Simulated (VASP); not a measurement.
# BaSn5 (P6/mmm) in VASP: notebook, part 2 of 2

VASP 6.6.1. The steps go on from the part before.

**5. Single point, PBEsol**

This run uses another cell than the first one, of 30.64 Å³/atom.

Contents of INCAR:

```
SYSTEM = BaSn5
PREC     = Accurate       ! precision mode
ENCUT    = 520            ! plane-wave cutoff, eV
EDIFF    = 1E-7           ! SCF threshold, eV
ISMEAR   = 1              ! smearing method
SIGMA    = 0.1            ! smearing width, eV
LREAL    = .False.        ! projectors in reciprocal space
LASPH    = .True.         ! aspherical terms in the spheres
NELM     = 80             ! most SCF steps
ALGO     = Normal         ! electronic algorithm
ISIF     = 2              ! what is computed and relaxed
LWAVE    = .False.        ! write WAVECAR
LCHARG   = .True.         ! write CHGCAR
GGA      = PS             ! functional
LELF     = .True.         ! ELF
LVHAR    = .True.       
NBANDS   = 49             ! bands
```

Contents of KPOINTS:

```
Automatic mesh
0
Gamma
  6 6 4
  0 0 0
```

Contents of POSCAR:

```
BaSn5
1.0
    5.3873463200      0.0000000000      0.0000000000
   -2.6936731600      4.6655787800      0.0000000000
    0.0000000000      0.0000000000      7.3130572600
Ba Sn
1 5
Direct
    0.0000000000      0.0000000000      0.5000000000
    0.6666666667      0.3333333333      0.7959949600
    0.0000000000      0.0000000000      0.0000000000
    0.6666666667      0.3333333333      0.2040050400
    0.3333333333      0.6666666667      0.2040050400
    0.3333333333      0.6666666667      0.7959949600
```

Potentials or basis: VASP PAW PBE potentials, release 64 (Ba_sv, Sn_d).

The run is started by

```console
cat potpaw_PBE.64/Ba_sv/POTCAR potpaw_PBE.64/Sn_d/POTCAR > POTCAR
mpirun -np 1 vasp_std > vasp.out
```

OUTCAR:

```text
SYSTEM = BaSn5
   PREC = Accurate
   ENCUT = 520
   EDIFF = 1E-7
   ISMEAR = 1
   LREAL = .False.
   LASPH = .True.
   NELM = 80
   ISIF = 2
   GGA = PS

 ion  position               nearest neighbor table
   1  0.000  0.000  0.500-   3 3.66   3 3.66   4 3.79   5 3.79   6 3.79   2 3.79   2 3.79   4 3.79
                             5 3.79   6 3.79   2 3.79   4 3.79   5 3.79   6 3.79
   2  0.667  0.333  0.796-   4 2.98   6 3.11   6 3.11   6 3.11   3 3.45   3 3.45   3 3.45   1 3.79
                             1 3.79   1 3.79
   3  0.000  0.000  0.000-   2 3.45   4 3.45   5 3.45   6 3.45   2 3.45   4 3.45   5 3.45   6 3.45
                             2 3.45   4 3.45   5 3.45   6 3.45   1 3.66   1 3.66
   4  0.667  0.333  0.204-   2 2.98   5 3.11   5 3.11   5 3.11   3 3.45   3 3.45   3 3.45   1 3.79
                             1 3.79   1 3.79
   5  0.333  0.667  0.204-   6 2.98   4 3.11   4 3.11   4 3.11   3 3.45   3 3.45   3 3.45   1 3.79
                             1 3.79   1 3.79
   6  0.333  0.667  0.796-   5 2.98   2 3.11   2 3.11   2 3.11   3 3.45   3 3.45   3 3.45   1 3.79
                             1 3.79   1 3.79

  LATTYP: Found a hexagonal cell.
 ALAT       =     5.3873463200
 C/A-ratio  =     1.3574507421

  Lattice vectors:

 A1 = (   5.3873463200,   0.0000000000,   0.0000000000)
 A2 = (  -2.6936731600,   4.6655787800,   0.0000000000)
 A3 = (   0.0000000000,   0.0000000000,   7.3130572600)

Analysis of symmetry for initial positions (statically):
=====================================================================
 Subroutine PRICEL returns:
 Original cell was already a primitive cell.

 Routine SETGRP: Setting up the symmetry group for a
 hexagonal supercell.

 Subroutine GETGRP returns: Found 24 space group operations
 (whereof 24 operations were pure point group operations)
 out of a pool of 24 trial point group operations.

The static configuration has the point symmetry D_6h.

Analysis of symmetry for dynamics (positions and initial velocities):
[... 135 lines left out ...]
     AMIX_MAG =   1.60;   BMIX_MAG =  1.00
  volume/ion in A,a.u.               =      30.64       206.74
  Fermi-wavevector in a.u.,A,eV,Ry     =   1.240638  2.344466 20.941846  1.539182
  Thomas-Fermi vector in A             =   2.375070
   LORBIT       =      0    0 simple, 1 ext, 2 COOP (PROOUT), +10 PAW based schemes
   GGA     = PS    functional components
   LHFCALC =     F    Hartree Fock is set to
   AEXX    =    0.0000 exact exchange contribution
   IVDW    =     0    specifies the selected vdW correction
   LEPSILON=     F    determine dielectric tensor
   LRPA    =     F    only Hartree local field effects (RPA)
 non-spin polarized calculation
 Methfessel and Paxton  Order N= 1 SIGMA  =   0.10
  energy-cutoff  :      520.00
  volume of cell :      183.81
 maximum number of plane-waves:      4992
   NGX = 21   NGY = 21   NGZ = 27

 number of electron      80.0000031 magnetization

 Free energy of the ion-electron system (eV)
  ---------------------------------------------------
  ext. energy  EPLUGINS =         0.00000000
  ---------------------------------------------------
  free energy    TOTEN  =       -25.44825917 eV

  energy without entropy =      -25.44715908  energy(sigma->0) =      -25.44789247

 E-fermi :   6.3350     XC(G=0):  -9.9216

 val. band max:        6.3150445759   @ k =   0.3333   0.0000   0.5000
 cond. band min:       6.3405122431   @ k =   0.1667   0.1667   0.0000
 fundamental gap:      0.0254676672
 Fermi energy:         6.3350443527

 k-point     1 :       0.0000    0.0000    0.0000
  band No.  band energies     occupation
      1     -21.8160      2.00000
      2     -15.0242      2.00000
      3     -14.9595      2.00000
      4     -14.9595      2.00000
      5     -14.9242      2.00000
      6     -14.9242      2.00000
[... 1081 lines left out ...]
     48      10.7108      0.00000
     49      11.0025      0.00000

------------------------ aborting loop because EDIFF is reached ----------------------------------------

  FORCE on cell =-STRESS in cart. coord.  units (eV):
  Direction    XX          YY          ZZ          XY          YZ          ZX
  --------------------------------------------------------------------------------------
  -------------------------------------------------------------------------------------
  Total       -1.2230606     -1.2230606     -3.1074313      0.0000000     -0.0000000      0.0000000
  in kB      -10.6605389    -10.6605389    -27.0852424      0.0000000     -0.0000000      0.0000000
  external PRESSURE =     -16.1354401 kB  Pullay stress =       0.0000000 kB

 VOLUME and BASIS-vectors are now :
 -----------------------------------------------------------------------------
  energy-cutoff  :      520.00
  volume of cell :      183.81
      direct lattice vectors                 reciprocal lattice vectors
     5.387346320  0.000000000  0.000000000     0.185620144  0.107167840  0.000000000
    -2.693673160  4.665578780  0.000000000     0.000000000  0.214335680  0.000000000
     0.000000000  0.000000000  7.313057260     0.000000000  0.000000000  0.136741716

 POSITION                                       TOTAL-FORCE (eV/Angst)
 -----------------------------------------------------------------------------------
      0.00000      0.00000      3.65653         0.000000      0.000000      0.000000
      2.69367      1.55519      5.82116         0.000000     -0.000000      0.077020
      0.00000      0.00000      0.00000         0.000000      0.000000      0.000000
      2.69367      1.55519      1.49190         0.000000      0.000000     -0.077020
     -0.00000      3.11039      1.49190        -0.000000      0.000000     -0.077020
     -0.00000      3.11039      5.82116        -0.000000      0.000000      0.077020
 -----------------------------------------------------------------------------------
    total drift:                                0.000000     -0.000000     -0.000000

  FREE ENERGIE OF THE ION-ELECTRON SYSTEM (eV)
  ---------------------------------------------------
  free  energy   TOTEN  =       -25.4482591651 eV

  energy  without entropy=      -25.4471590849  energy(sigma->0) =      -25.44789247
```

OSZICAR:

```text
N       E                     dE             d eps       ncg     rms          rms(c)
DAV:   1     0.908424772780E+03    0.90842E+03   -0.38149E+04  2179   0.234E+03
DAV:   2     0.118891796750E+03   -0.78953E+03   -0.76803E+03  2074   0.643E+02
DAV:   3    -0.166974535594E+02   -0.13559E+03   -0.13169E+03  2509   0.221E+02
DAV:   4    -0.251741106232E+02   -0.84767E+01   -0.83493E+01  2559   0.576E+01
DAV:   5    -0.256097441345E+02   -0.43563E+00   -0.43483E+00  3195   0.112E+01    0.491E+00
DAV:   6    -0.254875846942E+02    0.12216E+00   -0.26161E-01  2761   0.437E+00    0.267E+00
DAV:   7    -0.254498892655E+02    0.37695E-01   -0.12624E-01  2579   0.292E+00    0.382E-01
DAV:   8    -0.254481650383E+02    0.17242E-02   -0.13240E-02  2634   0.100E+00    0.103E-01
DAV:   9    -0.254482439126E+02   -0.78874E-04   -0.11926E-03  2788   0.242E-01    0.401E-02
DAV:  10    -0.254482575020E+02   -0.13589E-04   -0.88075E-05  2897   0.671E-02    0.160E-02
DAV:  11    -0.254482592036E+02   -0.17016E-05   -0.61660E-06  2684   0.194E-02    0.324E-03
DAV:  12    -0.254482593524E+02   -0.14879E-06   -0.83829E-07  2490   0.136E-02    0.112E-03
DAV:  13    -0.254482592375E+02    0.11487E-06   -0.16555E-07  1534   0.470E-03    0.381E-04
DAV:  14    -0.254482591651E+02    0.72449E-07   -0.40594E-08  1310   0.151E-03
   1 F= -.25448259E+02 E0= -.25447892E+02  d E =-.110008E-02
```

stdout:

```text
POSCAR found type information on POSCAR BaSn
 POSCAR found :  2 types and       6 ions
 scaLAPACK will be used
 -----------------------------------------------------------------------------
|                                                                             |
|                                                                             |
|     You enforced a specific xc type in the INCAR file but a different       |
|     I HOPE YOU KNOW WHAT YOU ARE DOING!                                     |
|                                                                             |
 -----------------------------------------------------------------------------

 LDA part: xc-table for (Slater+PW92), standard interpolation
 POSCAR, INCAR and KPOINTS ok, starting setup
 FFT: planning ... GRIDC
 FFT: planning ... GRID_SOFT
 FFT: planning ... GRID
 WAVECAR not read
 entering main loop
```

Run time: 3.3 min. Hardware: 1 thread of Intel Xeon Platinum 8488C (Sapphire Rapids), shared host; peak memory 0.37 GiB.

Results:

- Free energy: -25.4483 eV
- Pressure: -1.6 GPa
- Largest force: 0.077 eV/Å
- Band gap on the k mesh: zero (bands 40 and 41 overlap by 2.38 eV)

Forces on the atoms (eV/Å):
```
Ba   0.000  0.000  0.000
Sn   0.000  0.000  0.077
Sn   0.000  0.000  0.000
Sn   0.000  0.000 -0.077
Sn   0.000  0.000 -0.077
Sn   0.000  0.000  0.077
```

Levels at points of the mesh, in eV from the Fermi level:
```csv
k point,band 38,band 39,band 40,band 41,band 42,band 43
"(0.00, 0.00, 0.00)",-1.60,-1.60,-0.75,-0.75,0.28,0.57
"(0.50, 0.00, 0.00)",-2.01,-1.12,0.54,1.96,2.03,2.26
"(0.00, 0.00, 0.50)",-1.84,-1.60,-1.52,-1.46,-1.46,0.88
"(0.50, 0.00, 0.50)",-1.74,-0.40,0.88,1.00,1.40,1.76
```

Caveat: the PAW data sets were made with another functional, which shifts forces and pressure a little; spin-orbit coupling is left out, which moves the levels of the heavy elements.

**6. Summary**

```csv
cell,gap on the mesh (eV),pressure (GPa),largest force (eV/Å)
"a = 5.163, b = 5.163, c = 7.008 Å, angles 90.0, 90.0, 120.0°, 6 atoms",none,5.4,0.33
"a = 5.240, b = 5.240, c = 7.113 Å, angles 90.0, 90.0, 120.0°, 6 atoms",none,2.5,0.16
"a = 5.315, b = 5.315, c = 7.214 Å, angles 90.0, 90.0, 120.0°, 6 atoms",none,0.2,0.03
"a = 5.387, b = 5.387, c = 7.313 Å, angles 90.0, 90.0, 120.0°, 6 atoms",none,-1.6,0.08
```

Alike in all rows: task single point; level PBEsol; potentials or basis VASP PAW PBE potentials, release 64 (Ba_sv, Sn_d); no spin polarisation; k mesh 6 × 6 × 4; cutoff (eV) 520; smearing methfessel-paxton 0.1 eV.

Caveats: the PAW data sets were made with another functional, which shifts forces and pressure a little; spin-orbit coupling is left out, which moves the levels of the heavy elements; the cell stands under pressure (at least some runs).

Absolute energies hang on the potentials; compare differences alone.
